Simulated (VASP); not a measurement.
# KLuS2 (R-3m) in VASP: a series of runs

The runs below take KLuS2 through electric field gradients, single point, with LDA.

All numbers are computed with VASP 6.6.1; they aren't measurements. Logs are shortened: lines on timing, memory, paths and dates and some standing lists are left out, and cuts for length are marked.

## Step 1: The cell of the first run

Symmetry: R-3m, No. 166, trigonal system. Conventional cell: a = 3.943 Å, b = 3.943 Å, c = 21.892 Å, α = 90.00°, β = 90.00°, γ = 120.00°. Within 4.4 Å of K (site symmetry -3m) lie 6 S at 3.16 Å and 6 K at 3.94 Å and 6 Lu at 4.30 Å. Within 3.6 Å of Lu (site symmetry -3m) lie 6 S at 2.70 Å. S (site symmetry 3m) has 3 Lu at 2.70 Å and 3 K at 3.16 Å and 3 S at 3.69 Å within 3.7 Å.

## Step 2: Electric field gradients, LDA

INCAR

```
SYSTEM = KLuS2
PREC     = Accurate       ! precision mode
ENCUT    = 520            ! plane-wave cutoff, eV
EDIFF    = 1E-8           ! SCF threshold, eV
ISMEAR   = -1             ! smearing method
SIGMA    = 0.02           ! smearing width, eV
LREAL    = .False.        ! projectors in reciprocal space
LASPH    = .True.         ! aspherical terms in the spheres
NELM     = 100            ! most SCF steps
ALGO     = Normal         ! electronic algorithm
ISIF     = 2              ! what is computed and relaxed
LWAVE    = .False.        ! write WAVECAR
LCHARG   = .False.        ! write CHGCAR
GGA      = CA             ! functional
LEFG     = .True.       
NBANDS   = 31             ! bands
```

KPOINTS

```
regular mesh
0
Gamma
  7 7 7
  0 0 0
```

POSCAR

```
KLuS2
1.0
    1.9716465017      1.1383306385      7.2973782600
   -1.9716465017      1.1383306385      7.2973782600
    0.0000000000     -2.2766612770      7.2973782600
K Lu S
1 1 2
Direct
    0.0000000000      0.0000000000      0.0000000000
    0.5000000000      0.5000000000      0.5000000000
    0.7670399000      0.7670399000      0.7670399000
    0.2329601000      0.2329601000      0.2329601000
```

Potentials or basis: VASP PAW PBE potentials, release 64 (K_sv, Lu, S).

Command:

```
> cat potpaw_PBE.64/K_sv/POTCAR potpaw_PBE.64/Lu/POTCAR potpaw_PBE.64/S/POTCAR > POTCAR
> mpirun -np 1 vasp_std > vasp.out
```

OUTCAR:

```text
SYSTEM = KLuS2
   PREC = Accurate
   ENCUT = 520
   EDIFF = 1E-8
   ISMEAR = -1
   LREAL = .False.
   LASPH = .True.
   NELM = 100
   ISIF = 2
   GGA = CA

 ion  position               nearest neighbor table
   1  0.000  0.000  0.000-   3 3.16   4 3.16   3 3.16   3 3.16   4 3.16   4 3.16
   2  0.500  0.500  0.500-   4 2.70   3 2.70   4 2.70   4 2.70   3 2.70   3 2.70
   3  0.767  0.767  0.767-   2 2.70   2 2.70   2 2.70   1 3.16   1 3.16   1 3.16
   4  0.233  0.233  0.233-   2 2.70   2 2.70   2 2.70   1 3.16   1 3.16   1 3.16

  LATTYP: Found a trigonal (rhomboedric) cell.
 ALAT       =     7.6442734148
 COS(alpha) =     0.8669497557

  Lattice vectors:

 A1 = (   1.9716465017,   1.1383306385,   7.2973782600)
 A2 = (  -1.9716465017,   1.1383306385,   7.2973782600)
 A3 = (   0.0000000000,  -2.2766612770,   7.2973782600)

Analysis of symmetry for initial positions (statically):
=====================================================================
 Subroutine PRICEL returns:
 Original cell was already a primitive cell.

 Routine SETGRP: Setting up the symmetry group for a
 trigonal (rhombohedral) supercell.

 Subroutine GETGRP returns: Found 12 space group operations
 (whereof 12 operations were pure point group operations)
 out of a pool of 12 trial point group operations.

The static configuration has the point symmetry D_3d.

Analysis of symmetry for dynamics (positions and initial velocities):
=====================================================================
 Subroutine PRICEL returns:
 Original cell was already a primitive cell.

 Routine SETGRP: Setting up the symmetry group for a
 trigonal (rhombohedral) supercell.

 Subroutine GETGRP returns: Found 12 space group operations
 (whereof 12 operations were pure point group operations)
 out of a pool of 12 trial point group operations.

The dynamic configuration has the point symmetry D_3d.

 Subroutine INISYM returns: Found 12 space group operations
 (whereof 12 operations are pure point group operations),
 and found     1 'primitive' translations

----------------------------------------------------------------------------------------

                                     Primitive cell

  volume of cell :      98.2688

  direct lattice vectors                    reciprocal lattice vectors
     1.971646502  1.138330639  7.297378260     0.253595155  0.146413231  0.045678506
    -1.971646502  1.138330639  7.297378260    -0.253595155  0.146413231  0.045678506
     0.000000000 -2.276661277  7.297378260     0.000000000 -0.292826462  0.045678506

  length of vectors
     7.644273415  7.644273415  7.644273415     0.296367783  0.296367783  0.296367783

  position of ions in fractional coordinates (direct lattice)
     0.000000000  0.000000000  0.000000000
     0.500000000  0.500000000  0.500000000
     0.767039900  0.767039900  0.767039900
     0.232960100  0.232960100  0.232960100

  ion indices of the primitive-cell ions
   primitive index   ion index
                 1           1
                 2           2
                 3           3
                 4           4

----------------------------------------------------------------------------------------

 KPOINTS: regular mesh

Automatic generation of k-mesh.
 Grid dimensions read from file:
 generate k-points for:    7    7    7

 Generating k-lattice:

[... 23 lines left out ...]
  0.285714  0.142857  0.000000     12.000000
[... 16 lines left out ...]
  0.285714  0.285714  0.142857      6.000000
  0.428571  0.285714  0.142857     12.000000
 [... further k-points ...]
   k-points           NKPTS =     44   k-points in BZ     NKDIM =     44   number of bands    NBANDS=     31
   number of dos      NEDOS =    301   number of ions     NIONS =      4
   total plane-waves  NPLWV = 216000
   dimension x,y,z NGX =    60 NGY =   60 NGZ =   60
   dimension x,y,z NGXF=   120 NGYF=  120 NGZF=  120
   ions per type =               1   1   2
   NGX,Y,Z   is equivalent  to a cutoff of  13.05, 13.05, 13.05 a.u.
   NGXF,Y,Z  is equivalent  to a cutoff of  26.10, 26.10, 26.10 a.u.
 SYSTEM =  KLuS2
   PREC   = accura    normal or accurate (medium, high low for compatibility)
   ISTART =      0    job   : 0-new  1-cont  2-samecut
   ICHARG =      2    charge: 1-file 2-atom 10-const
   ISPIN  =      1    spin polarized calculation?
   LNONCOLLINEAR =      F non collinear calculations
   LSORBIT =      F    spin-orbit coupling
   LASPH  =      T    aspherical Exc in radial PAW
   ENCUT  =  520.0 eV  38.22 Ry    6.18 a.u.  14.21 14.21 14.21*2*pi/ulx,y,z
   NELM   =    100;   NELMIN=  2; NELMDL= -5     # of ELM steps
   EDIFF  = 0.1E-07   stopping-criterion for ELM
   LREAL  =      F    real-space projection
   EDIFFG = 0.1E-06   stopping-criterion for IOM
   NSW    =      0    number of steps for IOM
   IBRION =     -1    ionic relax: 0-MD 1-quasi-New 2-CG
   NFREE  =      0    steps in history (QN), initial steepest desc. (CG)
   ISIF   =      2    stress and relaxation
   ISYM   =      2    0-nonsym 1-usesym 2-fastsym
   POTIM  = 0.5000    time-step for ionic-motion
   TEBEG  =    0.0;   TEEND  =   0.0 temperature during run
   PSTRESS=    0.0 pullay stress
   NELECT =      46.0000    total number of electrons
   NUPDOWN=      -1.0000    fix difference up-down
   EMIN   =  10.00;   EMAX   =-10.00  energy-range for DOS
   EFERMI =   0.00;   METHOD = LEGACY
   ISMEAR =    -1;   SIGMA  =   0.02  broadening in eV -4-tet -1-fermi 0-gaus
   EFERMI_NEDOS =   21; number of points for ismear=-14 and -15
   IALGO  =     38    algorithm
   IMIX   =      4    mixing-type and parameters
     AMIX     =   0.40;   BMIX     =  1.00
     AMIX_MAG =   1.60;   BMIX_MAG =  1.00
  volume/ion in A,a.u.               =      24.57       165.79
  Fermi-wavevector in a.u.,A,eV,Ry     =   1.271127  2.402082 21.983799  1.615764
  Thomas-Fermi vector in A             =   2.404077
   LORBIT       =      0    0 simple, 1 ext, 2 COOP (PROOUT), +10 PAW based schemes
   GGA     = CA    functional components
   LHFCALC =     F    Hartree Fock is set to
   AEXX    =    0.0000 exact exchange contribution
   IVDW    =     0    specifies the selected vdW correction
   LEPSILON=     F    determine dielectric tensor
   LRPA    =     F    only Hartree local field effects (RPA)
 non-spin polarized calculation
  energy-cutoff  :      520.00
  volume of cell :       98.27
 maximum number of plane-waves:      2679
 NGX is ok and might be reduce to    60
   NGX = 29   NGY = 29   NGZ = 29

 number of electron      46.0000005 magnetization

 Free energy of the ion-electron system (eV)
  ---------------------------------------------------
  ext. energy  EPLUGINS =         0.00000000
  ---------------------------------------------------
  free energy    TOTEN  =       -23.44087014 eV

  energy without entropy =      -23.44087014  energy(sigma->0) =      -23.44087014

 E-fermi :   2.0587     XC(G=0):  -9.7521

 val. band max:        1.5604268688   @ k =   0.0000   0.0000   0.0000
 cond. band min:       3.6732546153   @ k =  -0.4286  -0.4286   0.1429
 fundamental gap:      2.1128277465
 Fermi energy:         2.0586689637

 k-point     1 :       0.0000    0.0000    0.0000
  band No.  band energies     occupation
      1     -53.1800      2.00000
      2     -27.2139      2.00000
      3     -24.1122      2.00000
      4     -24.0034      2.00000
      5     -24.0034      2.00000
      6     -11.1767      2.00000
[... 805 lines left out ...]
     30       8.0195      0.00000
     31       8.5734      0.00000

 [... further k-points ...]

------------------------ aborting loop because EDIFF is reached ----------------------------------------

  FORCE on cell =-STRESS in cart. coord.  units (eV):
  Direction    XX          YY          ZZ          XY          YZ          ZX
  --------------------------------------------------------------------------------------
  -------------------------------------------------------------------------------------
  Total       -1.9360399     -1.9360399     -1.9673675      0.0000000      0.0000000      0.0000000
  in kB      -31.5652546    -31.5652546    -32.0760212      0.0000000      0.0000000      0.0000000
  external PRESSURE =     -31.7355101 kB  Pullay stress =       0.0000000 kB

 VOLUME and BASIS-vectors are now :
 -----------------------------------------------------------------------------
  energy-cutoff  :      520.00
  volume of cell :       98.27
      direct lattice vectors                 reciprocal lattice vectors
     1.971646502  1.138330639  7.297378260     0.253595155  0.146413231  0.045678506
    -1.971646502  1.138330639  7.297378260    -0.253595155  0.146413231  0.045678506
     0.000000000 -2.276661277  7.297378260     0.000000000 -0.292826462  0.045678506

 POSITION                                       TOTAL-FORCE (eV/Angst)
 -----------------------------------------------------------------------------------
      0.00000      0.00000      0.00000         0.000000      0.000000      0.000000
      0.00000      0.00000     10.94607        -0.000000     -0.000000      0.000000
      0.00000      0.00000     16.79214         0.000000      0.000000      0.110692
      0.00000      0.00000      5.09999         0.000000      0.000000     -0.110692
 -----------------------------------------------------------------------------------
    total drift:                               -0.000000     -0.000000      0.000000

  FREE ENERGIE OF THE ION-ELECTRON SYSTEM (eV)
  ---------------------------------------------------
  free  energy   TOTEN  =       -23.4408701394 eV

  energy  without entropy=      -23.4408701394  energy(sigma->0) =      -23.44087014

 Electric field gradients (V/A^2)
---------------------------------------------------------------------
 ion       V_xx      V_yy      V_zz      V_xy      V_xz      V_yz
---------------------------------------------------------------------
   1       9.949     9.949   -19.899     0.000     0.000     0.000
   2     -15.626   -15.626    31.252    -0.000     0.000    -0.000
   3       0.759     0.759    -1.519    -0.000    -0.000    -0.000
   4       0.759     0.759    -1.519    -0.000     0.000    -0.000
---------------------------------------------------------------------

 Electric field gradients after diagonalization (V/A^2)
 (convention: |V_zz| > |V_xx| > |V_yy|)
----------------------------------------------------------------------
 ion       V_xx      V_yy      V_zz     asymmetry (V_yy - V_xx)/ V_zz
----------------------------------------------------------------------
   1       9.949     9.949   -19.899       0.000
   2     -15.626   -15.626    31.252       0.000
   3       0.759     0.759    -1.519       0.000
   4       0.759     0.759    -1.519       0.000
----------------------------------------------------------------------

           NMR quadrupolar parameters

 Cq : quadrupolar parameter    Cq=e*Q*V_zz/h
 eta: asymmetry parameters     (V_yy - V_xx)/ V_zz
 Q  : nuclear electric quadrupole moment in mb (millibarn)
----------------------------------------------------------------------
 ion       Cq(MHz)       eta       Q (mb)
----------------------------------------------------------------------
   1      -0.048       0.000       1.000
   2       0.076       0.000       1.000
   3      -0.004       0.000       1.000
   4      -0.004       0.000       1.000
----------------------------------------------------------------------
```

It took 5.2 min on 1 thread of Intel Xeon 6975P-C (Granite Rapids), shared host; peak memory 0.45 GiB.

Results:

| Property | Result |
| --- | --- |
| Free energy | -23.4409 eV |
| Pressure | -3.2 GPa |
| Largest force | 0.111 eV/Å |
| Band gap on the k mesh | 2.11 eV (least direct gap 2.96 eV) |
| Largest electric field gradient by atom | K -19.9; Lu +31.3; S -1.5 V/Å² |

Forces on the atoms (eV/Å):
```
K    0.000  0.000  0.000
Lu   0.000  0.000  0.000
S    0.000  0.000  0.111
S    0.000  0.000 -0.111
```

Levels at points of the mesh, in eV from the valence-band top:
```
           k point  band 19  band 20  band 21  band 22  band 23  band 24  band 25  band 26  band 27  band 28
(0.00, 0.00, 0.00)    -1.80    -1.80    -0.35     0.00     0.00     3.25     3.51     3.51     3.55     5.42
```

Electric field gradients, principal values (V/Å²):
```csv
atom,least,middle,greatest (by size)
1 K,9.949,9.949,-19.899
2 Lu,-15.626,-15.626,31.252
3 S,0.759,0.759,-1.519
4 S,0.759,0.759,-1.519
```

Caveat: the cell stands under tension; without QUAD_EFG the Cq values of the log hold for a quadrupole moment of 1 mb, not for the nuclei; the PAW data sets were made with another functional, which shifts forces and pressure a little; spin-orbit coupling is left out, which moves the levels of the heavy elements. A k mesh can miss the band edges.

## Step 3: Electric field gradients, LDA

INCAR

```
ALGO = Normal
EDIFF = 1E-8
ENCUT = 520
GGA = CA
ISIF = 2
ISMEAR = -1
LASPH = True
LCHARG = False
LEFG = True
LREAL = False
LWAVE = False
NBANDS = 31
NELM = 60
PREC = Accurate
SIGMA = 0.02
```

KPOINTS

```
k-points
0
Gamma
  7 7 7
```

POSCAR is that of step 2.

Potentials or basis: VASP PAW PBE potentials, release 64 (K_sv, Lu, S).

Command:

```
> cat potpaw_PBE.64/K_sv/POTCAR potpaw_PBE.64/Lu/POTCAR potpaw_PBE.64/S/POTCAR > POTCAR
> mpirun -np 1 vasp_std > vasp.out
```

OUTCAR:

```text
EDIFF = 1E-8
   ENCUT = 520
   GGA = CA
   ISIF = 2
   ISMEAR = -1
   LASPH = True
   LREAL = False
   NELM = 60
   PREC = Accurate

 ion  position               nearest neighbor table
   1  0.000  0.000  0.000-   3 3.16   4 3.16   3 3.16   3 3.16   4 3.16   4 3.16
   2  0.500  0.500  0.500-   4 2.70   3 2.70   4 2.70   4 2.70   3 2.70   3 2.70
   3  0.767  0.767  0.767-   2 2.70   2 2.70   2 2.70   1 3.16   1 3.16   1 3.16
   4  0.233  0.233  0.233-   2 2.70   2 2.70   2 2.70   1 3.16   1 3.16   1 3.16

  LATTYP: Found a trigonal (rhomboedric) cell.
 ALAT       =     7.6442734148
 COS(alpha) =     0.8669497557

  Lattice vectors:

 A1 = (   1.9716465017,   1.1383306385,   7.2973782600)
 A2 = (  -1.9716465017,   1.1383306385,   7.2973782600)
 A3 = (   0.0000000000,  -2.2766612770,   7.2973782600)

Analysis of symmetry for initial positions (statically):
=====================================================================
 Subroutine PRICEL returns:
 Original cell was already a primitive cell.

 Routine SETGRP: Setting up the symmetry group for a
 trigonal (rhombohedral) supercell.

 Subroutine GETGRP returns: Found 12 space group operations
 (whereof 12 operations were pure point group operations)
 out of a pool of 12 trial point group operations.

The static configuration has the point symmetry D_3d.

Analysis of symmetry for dynamics (positions and initial velocities):
=====================================================================
 Subroutine PRICEL returns:
 Original cell was already a primitive cell.

 Routine SETGRP: Setting up the symmetry group for a
 trigonal (rhombohedral) supercell.
[... 983 lines left out ...]

  FORCE on cell =-STRESS in cart. coord.  units (eV):
  Direction    XX          YY          ZZ          XY          YZ          ZX
  --------------------------------------------------------------------------------------
  -------------------------------------------------------------------------------------
  Total       -1.9360399     -1.9360399     -1.9673675      0.0000000      0.0000000      0.0000000
  in kB      -31.5652546    -31.5652546    -32.0760212      0.0000000      0.0000000      0.0000000
  external PRESSURE =     -31.7355101 kB  Pullay stress =       0.0000000 kB

 VOLUME and BASIS-vectors are now :
 -----------------------------------------------------------------------------
  energy-cutoff  :      520.00
  volume of cell :       98.27
      direct lattice vectors                 reciprocal lattice vectors
     1.971646502  1.138330639  7.297378260     0.253595155  0.146413231  0.045678506
    -1.971646502  1.138330639  7.297378260    -0.253595155  0.146413231  0.045678506
     0.000000000 -2.276661277  7.297378260     0.000000000 -0.292826462  0.045678506

 POSITION                                       TOTAL-FORCE (eV/Angst)
 -----------------------------------------------------------------------------------
      0.00000      0.00000      0.00000         0.000000      0.000000      0.000000
      0.00000      0.00000     10.94607        -0.000000     -0.000000      0.000000
      0.00000      0.00000     16.79214         0.000000      0.000000      0.110692
      0.00000      0.00000      5.09999         0.000000      0.000000     -0.110692
 -----------------------------------------------------------------------------------
    total drift:                               -0.000000     -0.000000      0.000000

  FREE ENERGIE OF THE ION-ELECTRON SYSTEM (eV)
  ---------------------------------------------------
  free  energy   TOTEN  =       -23.4408701394 eV

  energy  without entropy=      -23.4408701394  energy(sigma->0) =      -23.44087014

 Electric field gradients (V/A^2)
---------------------------------------------------------------------
 ion       V_xx      V_yy      V_zz      V_xy      V_xz      V_yz
---------------------------------------------------------------------
   1       9.949     9.949   -19.899     0.000     0.000     0.000
   2     -15.626   -15.626    31.252    -0.000     0.000    -0.000
   3       0.759     0.759    -1.519    -0.000    -0.000    -0.000
   4       0.759     0.759    -1.519    -0.000     0.000    -0.000
---------------------------------------------------------------------

 Electric field gradients after diagonalization (V/A^2)
 (convention: |V_zz| > |V_xx| > |V_yy|)
----------------------------------------------------------------------
 ion       V_xx      V_yy      V_zz     asymmetry (V_yy - V_xx)/ V_zz
----------------------------------------------------------------------
   1       9.949     9.949   -19.899       0.000
   2     -15.626   -15.626    31.252       0.000
   3       0.759     0.759    -1.519       0.000
   4       0.759     0.759    -1.519       0.000
----------------------------------------------------------------------

           NMR quadrupolar parameters

 Cq : quadrupolar parameter    Cq=e*Q*V_zz/h
 eta: asymmetry parameters     (V_yy - V_xx)/ V_zz
 Q  : nuclear electric quadrupole moment in mb (millibarn)
----------------------------------------------------------------------
 ion       Cq(MHz)       eta       Q (mb)
----------------------------------------------------------------------
   1      -0.048       0.000       1.000
   2       0.076       0.000       1.000
   3      -0.004       0.000       1.000
   4      -0.004       0.000       1.000
----------------------------------------------------------------------
```

Run time: 4.7 min. Hardware: 1 thread of Intel Xeon 6975P-C (Granite Rapids), shared host; peak memory 0.45 GiB.

What came out:

```
Free energy                             : -23.4409 eV
Pressure                                : -3.2 GPa
Largest force                           : 0.111 eV/Å
Band gap on the k mesh                  : 2.11 eV (least direct gap 2.96 eV)
Largest electric field gradient by atom : K -19.9; Lu +31.3; S -1.5 V/Å²
```

Forces on the atoms (eV/Å):
```
K    0.000  0.000  0.000
Lu   0.000  0.000  0.000
S    0.000  0.000  0.111
S    0.000  0.000 -0.111
```

Levels at points of the mesh, in eV from the valence-band top:
| k point | band 19 | band 20 | band 21 | band 22 | band 23 | band 24 | band 25 | band 26 | band 27 | band 28 |
| --- | --- | --- | --- | --- | --- | --- | --- | --- | --- | --- |
| (0.00, 0.00, 0.00) | -1.80 | -1.80 | -0.35 | 0.00 | 0.00 | 3.25 | 3.51 | 3.51 | 3.55 | 5.42 |

Electric field gradients, principal values (V/Å²):
```tsv
atom	least	middle	greatest (by size)
1 K	9.949	9.949	-19.899
2 Lu	-15.626	-15.626	31.252
3 S	0.759	0.759	-1.519
4 S	0.759	0.759	-1.519
```

Caveat: the cell stands under tension; without QUAD_EFG the Cq values of the log hold for a quadrupole moment of 1 mb, not for the nuclei; the PAW data sets were made with another functional, which shifts forces and pressure a little; spin-orbit coupling is left out, which moves the levels of the heavy elements.

[end of part 1 of 2]
